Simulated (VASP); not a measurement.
## How plane-wave cutoff and PAW data sets change a VASP run on CuTe

How sensitive are energy, pressure and forces of CuTe to the plane-wave cutoff and PAW data sets? The series runs use PBEsol. The plane-wave cutoff tried: ENCUT = 180; ENCUT = 220; ENCUT = 270; ENCUT = 300; ENCUT = 340; ENCUT = 380; ENCUT = 470; ENCUT = 590. The PAW data sets tried: minimal 64: Cu Te; recommended 54: Cu Te; materialsproject 64: Cu_pv Te; gw 64: Cu_sv_GW Te_GW. The start is a cell from a database of measured crystal structures.

Main program and level: VASP 6.6.1; PBEsol, no spin polarisation; plane waves and PAW (Cu, Te), in the first sound run; inputs show where later runs differ.

## (1) The structure

It takes space group Pmmn (No. 59, orthorhombic). The conventional cell has a = 3.155 Å, b = 4.092 Å, c = 6.956 Å, α = 90.00°, β = 90.00°, γ = 90.00°. Nearest to Cu lie 4 Te at 2.60 to 2.76 Å and 4 Cu at 2.67 Å. Nearest to Te lie 4 Cu at 2.60 to 2.76 Å and 2 Te at 3.15 Å. Farther neighbours and most contacts between anions are not listed.

As a file:

```cif
data_structure
_symmetry_space_group_name_H-M 'P 1'
_symmetry_Int_Tables_number 1
_cell_length_a 3.1550
_cell_length_b 4.0920
_cell_length_c 6.9560
_cell_angle_alpha 90.000
_cell_angle_beta 90.000
_cell_angle_gamma 90.000
_cell_volume 89.80
loop_
_atom_site_label
_atom_site_type_symbol
_atom_site_fract_x
_atom_site_fract_y
_atom_site_fract_z
_atom_site_occupancy
Cu1 Cu 0.00000 0.50000 0.45270 1
Cu2 Cu 0.50000 0.00000 0.54730 1
Te3 Te 0.00000 0.00000 0.22130 1
Te4 Te 0.50000 0.50000 0.77870 1
```

## (2) Plane-wave cutoff: ENCUT = 180

The basis grows with ENCUT, and energy and stress both move with it. PBEsol restores the gradient expansion of exchange and is tuned for the cells of solids.

File INCAR:

```
SYSTEM = CuTe
PREC = Accurate
ENCUT = 180
EDIFF = 1E-06
NELM = 100
ISMEAR = -1
SIGMA = 0.05
LREAL = .FALSE.
ALGO = Normal
GGA = PS
NBANDS = 23
LASPH = .TRUE.
LORBIT = 11
LWAVE = .FALSE.
LCHARG = .FALSE.
KPAR = 4
ISIF = 2
```

File POSCAR:

```
CuTe
1.0
    3.1550000000      0.0000000000      0.0000000000
    0.0000000000      4.0920000000      0.0000000000
    0.0000000000      0.0000000000      6.9560000000
Cu Te
2 2
Direct
    0.0000000000      0.5000000000      0.4527000000
    0.5000000000      0.0000000000      0.5473000000
    0.0000000000      0.0000000000      0.2213000000
    0.5000000000      0.5000000000      0.7787000000
```

File KPOINTS:

```
Automatic mesh
0
Gamma
6 5 3
0 0 0
```

PAW data sets: Cu and Te (PBE family, release 64).

Run with:

```sh
> mpirun -np 4 vasp_std
```

The log of the run:

```text
[banner, memory and clock lines left out]
running    4 mpi-ranks, on    1 nodes
 distrk:  each k-point on    1 cores,    4 groups
 distr:  one band on    1 cores,    1 groups

 POSCAR found type information on POSCAR CuTe
 POSCAR found :  2 types and       4 ions
|                                                                             |
|               ----> ADVICE to this user running VASP <----                  |
|                                                                             |
|     You enforced a specific xc type in the INCAR file but a different       |
|     [... a line on the potential file left out ...]
|     I HOPE YOU KNOW WHAT YOU ARE DOING!                                     |
|                                                                             |

 LDA part: xc-table for (Slater+PW92), standard interpolation
 POSCAR, INCAR and KPOINTS ok, starting setup
 FFT: planning ... GRIDC
 FFT: planning ... GRID_SOFT
 FFT: planning ... GRID
 WAVECAR not read
 entering main loop
       N       E                     dE             d eps       ncg     rms          rms(c)
DAV:   1     0.124631267273E+03    0.12463E+03   -0.76733E+03  1104   0.589E+02
DAV:   2    -0.555590840105E+01   -0.13019E+03   -0.12383E+03  1167   0.187E+02
DAV:   3    -0.106433282125E+02   -0.50874E+01   -0.49734E+01  1405   0.410E+01
DAV:   4    -0.107382326891E+02   -0.94904E-01   -0.94874E-01  1182   0.621E+00
DAV:   5    -0.107403401773E+02   -0.21075E-02   -0.21074E-02  1398   0.866E-01    0.235E+01
DAV:   6    -0.118105020524E+02   -0.10702E+01   -0.85584E+01  1288   0.131E+02    0.149E+01
DAV:   7    -0.605940504241E+01    0.57511E+01   -0.16305E+01  1272   0.524E+01    0.579E+00
DAV:   8    -0.565227998891E+01    0.40713E+00   -0.28901E+00  1501   0.243E+01    0.317E+00
DAV:   9    -0.567824752517E+01   -0.25968E-01   -0.66508E-01  1279   0.821E+00    0.254E+00
DAV:  10    -0.569667005650E+01   -0.18423E-01   -0.17262E-01  1314   0.702E+00    0.183E+00
DAV:  11    -0.566924654223E+01    0.27424E-01   -0.57127E-02  1272   0.445E+00    0.253E-01
DAV:  12    -0.566986489675E+01   -0.61835E-03   -0.98865E-03  1339   0.653E-01    0.364E-01
DAV:  13    -0.567016915475E+01   -0.30426E-03   -0.64641E-04  1632   0.205E-01    0.598E-01
DAV:  14    -0.566979757174E+01    0.37158E-03   -0.33174E-04  1557   0.273E-01    0.476E-01
DAV:  15    -0.566969752949E+01    0.10004E-03   -0.47260E-04  1218   0.117E-01    0.206E-01
DAV:  16    -0.566970237119E+01   -0.48417E-05   -0.21073E-05  1558   0.451E-02    0.148E-01
DAV:  17    -0.566970381767E+01   -0.14465E-05   -0.45244E-06  1152   0.110E-02    0.949E-02
DAV:  18    -0.566970200233E+01    0.18153E-05   -0.39708E-06  1258   0.341E-02    0.106E-02
DAV:  19    -0.566970129885E+01    0.70348E-06   -0.29825E-06  1059   0.252E-02
   1 F= -.56697013E+01 E0= -.56651133E+01  d E =-.917599E-02
```

Run time: 6 s. Hardware: 4 MPI ranks of AMD EPYC 7R43, shared host; peak memory 0.39 GiB; 21 s of CPU time.

Lines that name or quote the potential files are left out of all logs, and their timing lines are given in words.

OUTCAR, selected parts (step 2):

```text
ion  position               nearest neighbor table
   1  0.000  0.500  0.453-   3 2.60   3 2.60   2 2.67   2 2.67   2 2.67   2 2.67   4 2.76   4 2.76

  LATTYP: Found a simple orthorhombic cell.
 ALAT       =     3.1550000000
 B/A-ratio  =     1.2969889065
 C/A-ratio  =     2.2047543582

 Subroutine GETGRP returns: Found  8 space group operations
 (whereof  4 operations were pure point group operations)

The static configuration has the point symmetry C_2v.
 The point group associated with its full space group is D_2h.

 Found     24 irreducible k-points:

   k-points           NKPTS =     24   k-points in BZ     NKDIM =     24   number of bands    NBANDS=     23

   dimension x,y,z NGX =    14 NGY =   18 NGZ =   30
   dimension x,y,z NGXF=    28 NGYF=   36 NGZF=   60

   ENCUT  =  180.0 eV  13.23 Ry    3.64 a.u.   3.45  4.48  7.61*2*pi/ulx,y,z

   NELECT =      34.0000    total number of electrons

 k-points in reciprocal lattice and weights: Automatic mesh
   0.00000000  0.00000000  0.00000000       0.011
   0.16666667  0.00000000  0.00000000       0.022
   0.33333333  0.00000000  0.00000000       0.022
   0.50000000  0.00000000  0.00000000       0.011
   0.00000000  0.20000000  0.00000000       0.022
   0.16666667  0.20000000  0.00000000       0.044
   0.33333333  0.20000000  0.00000000       0.044
   0.50000000  0.20000000  0.00000000       0.022
   0.00000000  0.40000000  0.00000000       0.022
[...]
0.33333333  0.40000000  0.33333333       0.089
   0.50000000  0.40000000  0.33333333       0.044

 average (electrostatic) potential at core
       1 -65.7214       2 -65.7214       3 -88.2172       4 -88.2172

 E-fermi :   6.2288

 k-point     1 :       0.0000    0.0000    0.0000
  band No.  band energies     occupation
    ...
     11       3.6738      2.00000
     12       3.7659      2.00000
     13       3.9234      2.00000
     14       4.0861      2.00000
     15       5.3016      2.00000
     16       6.3482      0.16846
     17       7.8585      0.00000
     18       8.1561      0.00000
     19       8.6595      0.00000
     20       9.4445      0.00000
    ...

 k-point     2 :       0.1667    0.0000    0.0000
  band No.  band energies     occupation
    ...
     12       3.5940      2.00000
     13       3.7481      2.00000
     14       4.6950      2.00000
     15       5.5518      2.00000
     16       5.8011      1.99962
     17       6.5556      0.00290
     18       6.7915      0.00003
     19       8.2826      0.00000
     20       8.9649      0.00000
     21      10.6477      0.00000
    ...

 k-point     3 :       0.3333    0.0000    0.0000
  band No.  band energies     occupation
    ...
     13       3.8991      2.00000
     14       3.9867      2.00000
     15       4.4961      2.00000
     16       5.6247      1.99999
     17       6.0478      1.94785
     18       6.9143      0.00000
     19       9.1963      0.00000
     20       9.2848      0.00000
     21      10.0787      0.00000
     22      12.0365      0.00000
    ...

  Total      -97.6258800    -96.9663837    -96.3922357      0.0000000      0.0000000      0.0000000
  in kB    -1741.7306012  -1729.9646123  -1719.7213144      0.0000000      0.0000000      0.0000000
  external PRESSURE =   -1730.4721760 kB  Pullay stress =       0.0000000 kB

  energy-cutoff  :      180.00
  volume of cell :       89.80
      direct lattice vectors                 reciprocal lattice vectors
     3.155000000  0.000000000  0.000000000     0.316957211  0.000000000  0.000000000
     0.000000000  4.092000000  0.000000000     0.000000000  0.244379277  0.000000000
     0.000000000  0.000000000  6.956000000     0.000000000  0.000000000  0.143760782

 POSITION                                       TOTAL-FORCE (eV/Angst)
 -----------------------------------------------------------------------------------
      0.00000      2.04600      3.14898         0.000000      0.000000      0.381014
      1.57750      0.00000      3.80702         0.000000      0.000000     -0.381014
      0.00000      0.00000      1.53936         0.000000      0.000000      0.399085
      1.57750      2.04600      5.41664         0.000000      0.000000     -0.399085
 -----------------------------------------------------------------------------------
    total drift:                                0.000000      0.000000      0.000000

  FREE ENERGIE OF THE ION-ELECTRON SYSTEM (eV)
  ---------------------------------------------------
  free  energy   TOTEN  =        -5.6697012989 eV

  energy  without entropy=       -5.6605253086  energy(sigma->0) =       -5.66511330

 total charge
# of ion       s       p       d       tot
------------------------------------------
    1        0.378   0.348   9.632  10.358
    2        0.378   0.348   9.632  10.358
    3        1.400   1.913   0.048   3.361
    4        1.400   1.913   0.048   3.361
--------------------------------------------------
tot          3.557   4.522  19.360  27.438

[... 3 further parts left out ...]
```

This run has no spin polarisation, although Cu can carry a moment. The k-mesh is coarse for a metal. The PAW data sets were made with PBE, which is usual practice but a small mismatch for other functionals.

This step gave:

| Quantity | Value |
| --- | --- |
| SCF cycles | 19 |
| electrons | 34 |
| bands | 23 |
| irreducible k-points | 24 |
| symmetry operations | 8 |
| free energy (TOTEN) | -5.670 eV |
| energy at zero smearing | -5.665 eV |
| Fermi energy | 6.229 eV |
| pressure | -173.0 GPa |
| metallic | yes |

The series starts at -1.4163 eV an atom and -173.05 GPa, after 19 cycles in 6 s.

## (3) Plane-wave cutoff: ENCUT = 220

Edit INCAR of step 2 so:

```diff
@@ -2,3 +2,3 @@
 PREC = Accurate
-ENCUT = 180
+ENCUT = 220
 EDIFF = 1E-06
```

POSCAR is that of step 2.

KPOINTS is that of step 2.

Run with:

```sh
> mpirun -np 4 vasp_std
```

The log of the run:

```text
[banner, memory and clock lines left out]
running    4 mpi-ranks, on    1 nodes
[...]
[... a notice as in an earlier step ...]

 LDA part: xc-table for (Slater+PW92), standard interpolation
 POSCAR, INCAR and KPOINTS ok, starting setup
[...]
entering main loop
       N       E                     dE             d eps       ncg     rms          rms(c)
DAV:   1     0.150883381855E+03    0.15088E+03   -0.86427E+03  1104   0.766E+02
DAV:   2    -0.960870150649E+01   -0.16049E+03   -0.15275E+03  1132   0.223E+02
DAV:   3    -0.167859751864E+02   -0.71773E+01   -0.70105E+01  1419   0.553E+01
DAV:   4    -0.169876637444E+02   -0.20169E+00   -0.20159E+00  1383   0.990E+00
[...]
DAV:  16    -0.145644129970E+02    0.32553E-05   -0.19224E-06   984   0.128E-02    0.129E-01
DAV:  17    -0.145644108751E+02    0.21218E-05   -0.30265E-06  1122   0.231E-02    0.859E-02
DAV:  18    -0.145644099336E+02    0.94148E-06   -0.36487E-06  1045   0.178E-02
   1 F= -.14564410E+02 E0= -.14559343E+02  d E =-.101347E-01
```

The job ended after 9 s (4 MPI ranks; peak memory 0.46 GiB; 31 s of CPU time).

OUTCAR, selected parts (step 3):

```text
  Total      -20.9684093    -21.6365019    -21.4756774      0.0000000      0.0000000      0.0000000
  in kB     -374.0946567   -386.0140108   -383.1447617      0.0000000      0.0000000      0.0000000
  external PRESSURE =    -381.0844764 kB  Pullay stress =       0.0000000 kB

 POSITION                                       TOTAL-FORCE (eV/Angst)
 -----------------------------------------------------------------------------------
      0.00000      2.04600      3.14898         0.000000      0.000000      0.036275
      1.57750      0.00000      3.80702         0.000000      0.000000     -0.036275
      0.00000      0.00000      1.53936         0.000000      0.000000      0.303673
      1.57750      2.04600      5.41664         0.000000      0.000000     -0.303673
 -----------------------------------------------------------------------------------
    total drift:                                0.000000     -0.000000      0.000000

  FREE ENERGIE OF THE ION-ELECTRON SYSTEM (eV)
  ---------------------------------------------------
  free  energy   TOTEN  =       -14.5644099336 eV

  energy  without entropy=      -14.5542752674  energy(sigma->0) =      -14.55934260

[... 1 part as in an earlier step ...]

[... 2 further parts left out ...]
[key lines of the parts left out:]
E-fermi :   6.3429
```

Against the run before the energy moves by -2223.56 meV an atom and the pressure by +134.94 GPa, after 18 cycles in 9 s.

## (4) Plane-wave cutoff: ENCUT = 270

Edit INCAR of step 3 so:

```diff
@@ -2,3 +2,3 @@
 PREC = Accurate
-ENCUT = 220
+ENCUT = 270
 EDIFF = 1E-06
```

POSCAR is that of step 3.

KPOINTS is that of step 3.

Run with:

```sh
> mpirun -np 4 vasp_std
```

The log of the run:

```text
[... set-up lines as in an earlier step ...]
 entering main loop
       N       E                     dE             d eps       ncg     rms          rms(c)
DAV:   1     0.179989572151E+03    0.17999E+03   -0.95045E+03  1104   0.966E+02
DAV:   2    -0.712808038437E+01   -0.18712E+03   -0.17890E+03  1104   0.257E+02
DAV:   3    -0.173039675822E+02   -0.10176E+02   -0.97854E+01  1419   0.747E+01
DAV:   4    -0.176849518162E+02   -0.38098E+00   -0.38067E+00  1479   0.139E+01
[...]
DAV:  17    -0.157098731555E+02    0.20504E-05   -0.88320E-07   797   0.164E-02    0.117E-01
DAV:  18    -0.157098706365E+02    0.25190E-05   -0.53976E-06  1209   0.970E-03    0.442E-02
DAV:  19    -0.157098704832E+02    0.15333E-06   -0.35694E-07   615   0.419E-03
   1 F= -.15709870E+02 E0= -.15704767E+02  d E =-.102074E-01
```

Run time: 14 s. Hardware: 4 MPI ranks; peak memory 0.47 GiB.

OUTCAR, selected parts (step 4):

```text
  Total       -3.0186152     -4.3190621     -3.9773478      0.0000000      0.0000000      0.0000000
  in kB      -53.8547211    -77.0558232    -70.9593430      0.0000000      0.0000000      0.0000000
  external PRESSURE =     -67.2899624 kB  Pullay stress =       0.0000000 kB

 POSITION                                       TOTAL-FORCE (eV/Angst)
 -----------------------------------------------------------------------------------
      0.00000      2.04600      3.14898         0.000000      0.000000      0.135196
      1.57750      0.00000      3.80702         0.000000      0.000000     -0.135196
      0.00000      0.00000      1.53936         0.000000      0.000000      0.354860
      1.57750      2.04600      5.41664         0.000000      0.000000     -0.354860
 -----------------------------------------------------------------------------------
    total drift:                                0.000000      0.000000     -0.000000

  FREE ENERGIE OF THE ION-ELECTRON SYSTEM (eV)
  ---------------------------------------------------
  free  energy   TOTEN  =       -15.7098704832 eV

  energy  without entropy=      -15.6996630943  energy(sigma->0) =      -15.70476679

[... 1 part as in an earlier step ...]

[... 2 further parts left out ...]
[key lines of the parts left out:]
E-fermi :   6.3822
```

Against the run before the energy moves by -286.36 meV an atom and the pressure by +31.38 GPa, after 19 cycles in 14 s.

## (5) Plane-wave cutoff: ENCUT = 300

Edit INCAR of step 4 so:

```diff
@@ -2,3 +2,3 @@
 PREC = Accurate
-ENCUT = 270
+ENCUT = 300
 EDIFF = 1E-06
```

POSCAR is that of step 4.

KPOINTS is that of step 4.

Run with:

```sh
> mpirun -np 4 vasp_std
```

The log of the run:

```text
[... set-up lines as in an earlier step ...]
 entering main loop
       N       E                     dE             d eps       ncg     rms          rms(c)
DAV:   1     0.189509976584E+03    0.18951E+03   -0.10256E+04  1104   0.108E+03
DAV:   2    -0.592650715544E+01   -0.19544E+03   -0.18667E+03  1111   0.272E+02
DAV:   3    -0.172514242906E+02   -0.11325E+02   -0.10865E+02  1449   0.833E+01
DAV:   4    -0.176937032622E+02   -0.44228E+00   -0.44178E+00  1492   0.151E+01
[...]
DAV:  17    -0.157692114059E+02    0.24203E-05   -0.12465E-06   930   0.208E-02    0.108E-01
DAV:  18    -0.157692093946E+02    0.20113E-05   -0.48772E-06  1223   0.101E-02    0.432E-02
DAV:  19    -0.157692092823E+02    0.11227E-06   -0.30833E-07   636   0.385E-03
   1 F= -.15769209E+02 E0= -.15764101E+02  d E =-.102167E-01
```

Elapsed: 13 s, on 4 MPI ranks; peak memory 0.46 GiB; 46 s of CPU time.

From OUTCAR (step 5):

```text
  Total       -1.0707121     -2.4413287     -2.0723548      0.0000000      0.0000000      0.0000000
  in kB      -19.1024347    -43.5554278    -36.9726122      0.0000000      0.0000000      0.0000000
  external PRESSURE =     -33.2101582 kB  Pullay stress =       0.0000000 kB

 POSITION                                       TOTAL-FORCE (eV/Angst)
 -----------------------------------------------------------------------------------
      0.00000      2.04600      3.14898         0.000000      0.000000      0.136492
      1.57750      0.00000      3.80702         0.000000      0.000000     -0.136492
      0.00000      0.00000      1.53936         0.000000      0.000000      0.374644
      1.57750      2.04600      5.41664         0.000000      0.000000     -0.374644
 -----------------------------------------------------------------------------------
    total drift:                                0.000000      0.000000     -0.000000

  FREE ENERGIE OF THE ION-ELECTRON SYSTEM (eV)
  ---------------------------------------------------
  free  energy   TOTEN  =       -15.7692092823 eV

  energy  without entropy=      -15.7589925728  energy(sigma->0) =      -15.76410093

[... 1 part as in an earlier step ...]

[... 2 further parts left out ...]
[key lines of the parts left out:]
E-fermi :   6.3881
```

Against the run before the energy moves by -14.83 meV an atom and the pressure by +3.41 GPa, after 19 cycles in 13 s.

## (6) Plane-wave cutoff: ENCUT = 340

Edit INCAR of step 5 so:

```diff
@@ -2,3 +2,3 @@
 PREC = Accurate
-ENCUT = 300
+ENCUT = 340
 EDIFF = 1E-06
```

POSCAR is that of step 5.

KPOINTS is that of step 5.

Run with:

```sh
> mpirun -np 4 vasp_std
```

The log of the run:

```text
[... set-up lines as in an earlier step ...]
 entering main loop
       N       E                     dE             d eps       ncg     rms          rms(c)
DAV:   1     0.199488691050E+03    0.19949E+03   -0.10852E+04  1104   0.120E+03
DAV:   2    -0.454701490906E+01   -0.20404E+03   -0.19463E+03  1104   0.282E+02
DAV:   3    -0.171900369165E+02   -0.12643E+02   -0.12101E+02  1451   0.906E+01
DAV:   4    -0.176919418242E+02   -0.50190E+00   -0.50127E+00  1432   0.164E+01
[...]
DAV:  17    -0.157798690587E+02    0.25155E-05   -0.13232E-06   909   0.226E-02    0.105E-01
DAV:  18    -0.157798672475E+02    0.18112E-05   -0.50431E-06  1244   0.108E-02    0.411E-02
DAV:  19    -0.157798671986E+02    0.48891E-07   -0.30172E-07   650   0.378E-03
   1 F= -.15779867E+02 E0= -.15774758E+02  d E =-.102183E-01
```

Wall time 16 s (4 MPI ranks); peak memory 0.55 GiB; 57 s of CPU time.

Parts of OUTCAR (step 6):

```text
  Total       -0.6619364     -2.0414405     -1.6683998      0.0000000      0.0000000      0.0000000
  in kB      -11.8095217    -36.4210746    -29.7657036      0.0000000      0.0000000      0.0000000
  external PRESSURE =     -25.9987666 kB  Pullay stress =       0.0000000 kB

 POSITION                                       TOTAL-FORCE (eV/Angst)
 -----------------------------------------------------------------------------------
      0.00000      2.04600      3.14898         0.000000      0.000000      0.132164
      1.57750      0.00000      3.80702         0.000000      0.000000     -0.132164
      0.00000      0.00000      1.53936         0.000000      0.000000      0.379030
      1.57750      2.04600      5.41664         0.000000      0.000000     -0.379030
 -----------------------------------------------------------------------------------
    total drift:                               -0.000000      0.000000      0.000000

  FREE ENERGIE OF THE ION-ELECTRON SYSTEM (eV)
  ---------------------------------------------------
  free  energy   TOTEN  =       -15.7798671986 eV

  energy  without entropy=      -15.7696488539  energy(sigma->0) =      -15.77475803

[... 1 part as in an earlier step ...]

[... 2 further parts left out ...]
[key lines of the parts left out:]
E-fermi :   6.3895
```

Against the run before the energy moves by -2.66 meV an atom and the pressure by +0.72 GPa, after 19 cycles in 16 s.

(Continued in part 2 of 3.)

[Lines on the potential files, build, host, timing and source positions are cut from VASP's logs without a mark.]

[Logs are printed without paths, hosts, clocks, repeated set-up lines and the standing remarks that a program may print on its own settings, such as how far it seeks lower states.]

[Hosts, paths, dates, database ids (printed as entryN), source tags and the programs' standing remarks are cut or masked in the printed files.]

[A measured line is paired with the nearest computed mode of its activity, which favours agreement.]

[In band tables of VASP the shares of atoms and orbitals are scaled to a sum of 1 inside the atoms' spheres.]
